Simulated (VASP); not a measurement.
# RbLuS2 (R-3m) in VASP: a series of runs, part 2 of 2

VASP 6.6.1. Earlier steps stand in the parts before.

## (4) Electric field gradients, PBEsol (27.83 Å³/atom)

This run uses another cell than the first one, of 27.83 Å³/atom.

File INCAR:

```
ALGO     = Normal         # electronic algorithm
EDIFF    = 1E-8           # SCF threshold, eV
ENCUT    = 520            # plane-wave cutoff, eV
GGA      = PS             # functional
ISIF     = 2              # what is computed and relaxed
ISMEAR   = -1             # smearing method
LASPH    = True           # aspherical terms in the spheres
LCHARG   = False          # write CHGCAR
LEFG     = True         
LREAL    = False          # projectors in reciprocal space
LWAVE    = False          # write WAVECAR
NBANDS   = 31             # bands
NELM     = 60             # most SCF steps
PREC     = Accurate       # precision mode
SIGMA    = 0.01           # smearing width, eV
```

File KPOINTS:

```
k-points
0
Gamma
  9 9 9
```

File POSCAR:

```
RbLuS2
1.0
    2.0346357566      1.1746975018      7.7619759449
   -2.0346357566      1.1746975018      7.7619759449
    0.0000000000     -2.3493950035      7.7619759449
Rb Lu S
1 1 2
Direct
    0.0000000000      0.0000000000      0.0000000000
    0.5000000000      0.5000000000      0.5000000000
    0.2303000000      0.2303000000      0.2303000000
    0.7697000000      0.7697000000      0.7697000000
```

Potentials or basis: VASP PAW PBE potentials, release 64 (Rb_sv, Lu, S).

Launch:

```console
cat potpaw_PBE.64/Rb_sv/POTCAR potpaw_PBE.64/Lu/POTCAR potpaw_PBE.64/S/POTCAR > POTCAR
mpirun -np 1 vasp_std > vasp.out
```

OUTCAR:

```text
EDIFF = 1E-8
   ENCUT = 520
   GGA = PS
   ISIF = 2
   ISMEAR = -1
   LASPH = True
   LREAL = False
   NELM = 60
   PREC = Accurate

 ion  position               nearest neighbor table
   1  0.000  0.000  0.000-   4 3.36   3 3.36   4 3.36   4 3.36   3 3.36   3 3.36   2 4.54   2 4.54
                             2 4.54   2 4.54   2 4.54   2 4.54
   2  0.500  0.500  0.500-   3 2.78   4 2.78   3 2.78   3 2.78   4 2.78   4 2.78   1 4.54   1 4.54
                             1 4.54   1 4.54   1 4.54   1 4.54
   3  0.230  0.230  0.230-   2 2.78   2 2.78   2 2.78   1 3.36   1 3.36   1 3.36
   4  0.770  0.770  0.770-   2 2.78   2 2.78   2 2.78   1 3.36   1 3.36   1 3.36

  LATTYP: Found a trigonal (rhomboedric) cell.
 ALAT       =     8.1097427488
 COS(alpha) =     0.8741105940

  Lattice vectors:

 A1 = (   2.0346357566,   1.1746975018,   7.7619759449)
 A2 = (  -2.0346357566,   1.1746975018,   7.7619759449)
 A3 = (   0.0000000000,  -2.3493950035,   7.7619759449)

Analysis of symmetry for initial positions (statically):
=====================================================================
 Subroutine PRICEL returns:
 Original cell was already a primitive cell.

 Routine SETGRP: Setting up the symmetry group for a
 trigonal (rhombohedral) supercell.

 Subroutine GETGRP returns: Found 12 space group operations
 (whereof 12 operations were pure point group operations)
 out of a pool of 12 trial point group operations.

The static configuration has the point symmetry D_3d.

Analysis of symmetry for dynamics (positions and initial velocities):
=====================================================================
 Subroutine PRICEL returns:
 Original cell was already a primitive cell.

 Routine SETGRP: Setting up the symmetry group for a
 trigonal (rhombohedral) supercell.

 Subroutine GETGRP returns: Found 12 space group operations
 (whereof 12 operations were pure point group operations)
 out of a pool of 12 trial point group operations.

The dynamic configuration has the point symmetry D_3d.

 Subroutine INISYM returns: Found 12 space group operations
 (whereof 12 operations are pure point group operations),
 and found     1 'primitive' translations

----------------------------------------------------------------------------------------

                                     Primitive cell

  volume of cell :     111.3105

  direct lattice vectors                    reciprocal lattice vectors
     2.034635757  1.174697502  7.761975945     0.245744231  0.141880498  0.042944391
    -2.034635757  1.174697502  7.761975945    -0.245744231  0.141880498  0.042944391
     0.000000000 -2.349395004  7.761975945     0.000000000 -0.283760996  0.042944391

  length of vectors
     8.109742749  8.109742749  8.109742749     0.286992201  0.286992201  0.286992201

  position of ions in fractional coordinates (direct lattice)
     0.000000000  0.000000000  0.000000000
     0.500000000  0.500000000  0.500000000
     0.230300000  0.230300000  0.230300000
     0.769700000  0.769700000  0.769700000

  ion indices of the primitive-cell ions
   primitive index   ion index
                 1           1
                 2           2
[... 90 lines left out ...]
   EFERMI_NEDOS =   21; number of points for ismear=-14 and -15
   IALGO  =     38    algorithm
   IMIX   =      4    mixing-type and parameters
     AMIX     =   0.40;   BMIX     =  1.00
     AMIX_MAG =   1.60;   BMIX_MAG =  1.00
  volume/ion in A,a.u.               =      27.83       187.79
  Fermi-wavevector in a.u.,A,eV,Ry     =   1.219407  2.304345 20.231230  1.486953
  Thomas-Fermi vector in A             =   2.354660
   LORBIT       =      0    0 simple, 1 ext, 2 COOP (PROOUT), +10 PAW based schemes
   GGA     = PS    functional components
   LHFCALC =     F    Hartree Fock is set to
   AEXX    =    0.0000 exact exchange contribution
   IVDW    =     0    specifies the selected vdW correction
   LEPSILON=     F    determine dielectric tensor
   LRPA    =     F    only Hartree local field effects (RPA)
 non-spin polarized calculation
  energy-cutoff  :      520.00
  volume of cell :      111.31
 maximum number of plane-waves:      3027
   NGX = 31   NGY = 31   NGZ = 31

 number of electron      46.0000000 magnetization

 Free energy of the ion-electron system (eV)
  ---------------------------------------------------
  ext. energy  EPLUGINS =         0.00000000
  ---------------------------------------------------
  free energy    TOTEN  =       -21.97360368 eV

  energy without entropy =      -21.97360368  energy(sigma->0) =      -21.97360368

 E-fermi :   1.5681     XC(G=0):  -9.1460

 val. band max:        1.3118452245   @ k =   0.0000   0.0000   0.0000
 cond. band min:       3.6290829078   @ k =  -0.4444  -0.4444   0.1111
 fundamental gap:      2.3172376833
 Fermi energy:         1.5681079366

 k-point     1 :       0.0000    0.0000    0.0000
  band No.  band energies     occupation
      1     -53.9115      2.00000
      2     -24.6671      2.00000
      3     -24.6052      2.00000
      4     -24.5056      2.00000
      5     -24.5056      2.00000
      6     -10.1323      2.00000
[... 805 lines left out ...]
     30       7.6196      0.00000
     31       8.0299      0.00000

 [... further k-points ...]

------------------------ aborting loop because EDIFF is reached ----------------------------------------

  FORCE on cell =-STRESS in cart. coord.  units (eV):
  Direction    XX          YY          ZZ          XY          YZ          ZX
  --------------------------------------------------------------------------------------
  -------------------------------------------------------------------------------------
  Total       -3.1723233     -3.1723233     -3.0190330     -0.0000000     -0.0000000      0.0000000
  in kB      -45.6616671    -45.6616671    -43.4552429     -0.0000000     -0.0000000      0.0000000
  external PRESSURE =     -44.9261924 kB  Pullay stress =       0.0000000 kB

 VOLUME and BASIS-vectors are now :
 -----------------------------------------------------------------------------
  energy-cutoff  :      520.00
  volume of cell :      111.31
      direct lattice vectors                 reciprocal lattice vectors
     2.034635757  1.174697502  7.761975945     0.245744231  0.141880498  0.042944391
    -2.034635757  1.174697502  7.761975945    -0.245744231  0.141880498  0.042944391
     0.000000000 -2.349395004  7.761975945     0.000000000 -0.283760996  0.042944391

 POSITION                                       TOTAL-FORCE (eV/Angst)
 -----------------------------------------------------------------------------------
      0.00000      0.00000      0.00000         0.000000      0.000000     -0.000000
      0.00000      0.00000     11.64296        -0.000000      0.000000     -0.000000
      0.00000      0.00000      5.36275        -0.000000     -0.000000     -0.438612
      0.00000      0.00000     17.92318        -0.000000      0.000000      0.438612
 -----------------------------------------------------------------------------------
    total drift:                               -0.000000      0.000000      0.000000

  FREE ENERGIE OF THE ION-ELECTRON SYSTEM (eV)
  ---------------------------------------------------
  free  energy   TOTEN  =       -21.9736036836 eV

  energy  without entropy=      -21.9736036836  energy(sigma->0) =      -21.97360368

 Electric field gradients (V/A^2)
---------------------------------------------------------------------
 ion       V_xx      V_yy      V_zz      V_xy      V_xz      V_yz
---------------------------------------------------------------------
   1      26.089    26.089   -52.177     0.000     0.000    -0.000
   2     -19.675   -19.675    39.350     0.000    -0.000    -0.000
   3       2.265     2.265    -4.530     0.000     0.000    -0.000
   4       2.265     2.265    -4.530    -0.000    -0.000    -0.000
---------------------------------------------------------------------

 Electric field gradients after diagonalization (V/A^2)
 (convention: |V_zz| > |V_xx| > |V_yy|)
----------------------------------------------------------------------
 ion       V_xx      V_yy      V_zz     asymmetry (V_yy - V_xx)/ V_zz
----------------------------------------------------------------------
   1      26.089    26.089   -52.177       0.000
   2     -19.675   -19.675    39.350       0.000
   3       2.265     2.265    -4.530       0.000
   4       2.265     2.265    -4.530       0.000
----------------------------------------------------------------------

           NMR quadrupolar parameters

 Cq : quadrupolar parameter    Cq=e*Q*V_zz/h
 eta: asymmetry parameters     (V_yy - V_xx)/ V_zz
 Q  : nuclear electric quadrupole moment in mb (millibarn)
----------------------------------------------------------------------
 ion       Cq(MHz)       eta       Q (mb)
----------------------------------------------------------------------
   1      -0.126       0.000       1.000
   2       0.095       0.000       1.000
   3      -0.011       0.000       1.000
   4      -0.011       0.000       1.000
----------------------------------------------------------------------
```

It took 19 min on 1 thread of Intel Xeon Platinum 8259CL at 2.50GHz (Skylake/Cascade Lake), shared host; peak memory 0.73 GiB.

Results:

* Free energy: -21.9736 eV
* Pressure: -4.5 GPa
* Largest force: 0.439 eV/Å
* Band gap on the k mesh: 2.32 eV (least direct gap 2.91 eV)
* Largest electric field gradient by atom: Rb -52.2; Lu +39.4; S -4.5 V/Å²

Forces in eV/Å, atoms in the order of the input:
```
Rb   0.000  0.000  0.000
Lu   0.000  0.000  0.000
S    0.000  0.000 -0.439
S    0.000  0.000  0.439
```

Levels at points of the mesh, in eV from the valence-band top:
```tsv
k point	band 21	band 22	band 23	band 24	band 25	band 26
(0.00, 0.00, 0.00)	-0.25	0.00	0.00	2.91	3.50	3.65
```

Electric field gradients, principal values (V/Å²):
| atom | least | middle | greatest (by size) |
| --- | --- | --- | --- |
| 1 Rb | 26.089 | 26.089 | -52.177 |
| 2 Lu | -19.675 | -19.675 | 39.350 |
| 3 S | 2.265 | 2.265 | -4.530 |
| 4 S | 2.265 | 2.265 | -4.530 |

Caveat: the cell stands under tension; without QUAD_EFG the Cq values of the log hold for a quadrupole moment of 1 mb, not for the nuclei; the PAW data sets were made with another functional, which shifts forces and pressure a little; spin-orbit coupling is left out, which moves the levels of the heavy elements; an odd mesh through Γ misses points on the zone boundary, where band edges can lie.

## (5) Electric field gradients, PBEsol

File INCAR:

```
SYSTEM = RbLuS2
PREC = Accurate
ENCUT = 520
EDIFF = 1E-8
ISMEAR = -1
SIGMA = 0.01
LREAL = .False.
LASPH = .True.
NELM = 60
ALGO = Normal
ISIF = 2
LWAVE = .False.
LCHARG = .False.
GGA = PS
LEFG = .True.
NBANDS = 31
```

File KPOINTS:

```
regular mesh
0
Gamma
  9 9 9
  0 0 0
```

File POSCAR:

```
RbLuS2
1.0
    1.9954984008      1.1521015389      7.6126700000
   -1.9954984008      1.1521015389      7.6126700000
    0.0000000000     -2.3042030777      7.6126700000
Rb Lu S
1 1 2
Direct
    0.0000000000      0.0000000000      0.0000000000
    0.5000000000      0.5000000000      0.5000000000
    0.2303000000      0.2303000000      0.2303000000
    0.7697000000      0.7697000000      0.7697000000
```

Potentials or basis: VASP PAW PBE potentials, release 64 (Rb_sv, Lu, S).

Launch:

```console
cat potpaw_PBE.64/Rb_sv/POTCAR potpaw_PBE.64/Lu/POTCAR potpaw_PBE.64/S/POTCAR > POTCAR
mpirun -np 1 vasp_std > vasp.out
```

OUTCAR:

```text
SYSTEM = RbLuS2
   PREC = Accurate
   ENCUT = 520
   EDIFF = 1E-8
   ISMEAR = -1
   LREAL = .False.
   LASPH = .True.
   NELM = 60
   ISIF = 2
   GGA = PS

 ion  position               nearest neighbor table
   1  0.000  0.000  0.000-   4 3.29   3 3.29   4 3.29   4 3.29   3 3.29   3 3.29   2 4.45   2 4.45
                             2 4.45   2 4.45   2 4.45   2 4.45
   2  0.500  0.500  0.500-   3 2.72   4 2.72   3 2.72   3 2.72   4 2.72   4 2.72   1 4.45   1 4.45
                             1 4.45   1 4.45   1 4.45   1 4.45
   3  0.230  0.230  0.230-   2 2.72   2 2.72   2 2.72   1 3.29   1 3.29   1 3.29
   4  0.770  0.770  0.770-   2 2.72   2 2.72   2 2.72   1 3.29   1 3.29   1 3.29

  LATTYP: Found a trigonal (rhomboedric) cell.
 ALAT       =     7.9537473151
 COS(alpha) =     0.8741105940
[... 1047 lines left out ...]
   1      27.913    27.913   -55.826     0.000     0.000    -0.000
   2     -19.015   -19.015    38.030     0.000     0.000    -0.000
   3       1.998     1.998    -3.995     0.000     0.000    -0.000
   4       1.998     1.998    -3.995     0.000    -0.000    -0.000
---------------------------------------------------------------------

 Electric field gradients after diagonalization (V/A^2)
 (convention: |V_zz| > |V_xx| > |V_yy|)
----------------------------------------------------------------------
 ion       V_xx      V_yy      V_zz     asymmetry (V_yy - V_xx)/ V_zz
----------------------------------------------------------------------
   1      27.913    27.913   -55.826       0.000
   2     -19.015   -19.015    38.030       0.000
   3       1.998     1.998    -3.995       0.000
   4       1.998     1.998    -3.995       0.000
----------------------------------------------------------------------

           NMR quadrupolar parameters

 Cq : quadrupolar parameter    Cq=e*Q*V_zz/h
 eta: asymmetry parameters     (V_yy - V_xx)/ V_zz
 Q  : nuclear electric quadrupole moment in mb (millibarn)
----------------------------------------------------------------------
 ion       Cq(MHz)       eta       Q (mb)
----------------------------------------------------------------------
   1      -0.135       0.000       1.000
   2       0.092       0.000       1.000
   3      -0.010       0.000       1.000
   4      -0.010       0.000       1.000
----------------------------------------------------------------------
```

OSZICAR:

```text
N       E                     dE             d eps       ncg     rms          rms(c)
DAV:   1     0.321666933337E+03    0.32167E+03   -0.19350E+04  7715   0.386E+03
DAV:   2     0.182971995313E+02   -0.30337E+03   -0.28491E+03  6760   0.628E+02
DAV:   3    -0.201443068535E+02   -0.38442E+02   -0.37647E+02  6906   0.118E+02
[... 11 lines left out ...]
DAV:  15    -0.221009401799E+02    0.32443E-06   -0.68395E-06  7680   0.202E-02    0.324E-03
DAV:  16    -0.221009401668E+02    0.13039E-07   -0.18638E-06  7331   0.108E-02    0.281E-03
DAV:  17    -0.221009402947E+02   -0.12791E-06   -0.99470E-08  6871   0.185E-03    0.550E-04
DAV:  18    -0.221009402772E+02    0.17517E-07   -0.28408E-08  5968   0.138E-03    0.275E-04
DAV:  19    -0.221009402818E+02   -0.45911E-08   -0.39305E-09  4112   0.375E-04
   1 F= -.22100940E+02 E0= -.22100940E+02  d E =-.236038E-14
```

Wall time 12 min (1 thread of Intel Xeon 6975P-C (Granite Rapids), shared host); peak memory 0.7 GiB.

Results:

- Free energy: -22.1009 eV
- Pressure: -1.9 GPa
- Largest force: 0.178 eV/Å
- Band gap on the k mesh: 2.20 eV (least direct gap 2.97 eV)
- Largest electric field gradient by atom: Rb -55.8; Lu +38.0; S -4.0 V/Å²

Forces on the atoms (eV/Å):
```
Rb   0.000  0.000  0.000
Lu   0.000  0.000  0.000
S    0.000  0.000 -0.178
S    0.000  0.000  0.178
```

Electric field gradients, principal values (V/Å²):
| atom | least | middle | greatest (by size) |
| --- | --- | --- | --- |
| 1 Rb | 27.913 | 27.913 | -55.826 |
| 2 Lu | -19.015 | -19.015 | 38.030 |
| 3 S | 1.998 | 1.998 | -3.995 |
| 4 S | 1.998 | 1.998 | -3.995 |

Caveat: without QUAD_EFG the Cq values of the log hold for a quadrupole moment of 1 mb, not for the nuclei; the PAW data sets were made with another functional, which shifts forces and pressure a little; spin-orbit coupling is left out, which moves the levels of the heavy elements; an odd mesh through Γ misses points on the zone boundary, where band edges can lie. Expect the measured gap to be larger: semilocal functionals such as PBEsol lack the derivative discontinuity.

## (6) Summary

```tsv
cell	gap on the mesh (eV)	pressure (GPa)	largest force (eV/Å)
a = 7.954 Å, angles 29.1°, 4 atoms	2.20	-1.9	0.18
a = 7.846 Å, angles 29.1°, 4 atoms	2.11	0.3	0.03
a = 8.110 Å, angles 29.1°, 4 atoms	2.32	-4.5	0.44
```

Alike in all rows: task electric field gradients; level PBEsol; potentials or basis VASP PAW PBE potentials, release 64 (Rb_sv, Lu, S); no spin polarisation; k mesh 9 × 9 × 9; cutoff (eV) 520; smearing fermi-dirac 0.01 eV.

Caveats: the PAW data sets were made with another functional, which shifts forces and pressure a little; spin-orbit coupling is left out, which moves the levels of the heavy elements; an odd mesh through Γ misses points on the zone boundary, where band edges can lie; the cell stands under tension (at least some runs).

Total energies depend on the potentials used, so only differences within one code and one set of settings carry meaning.
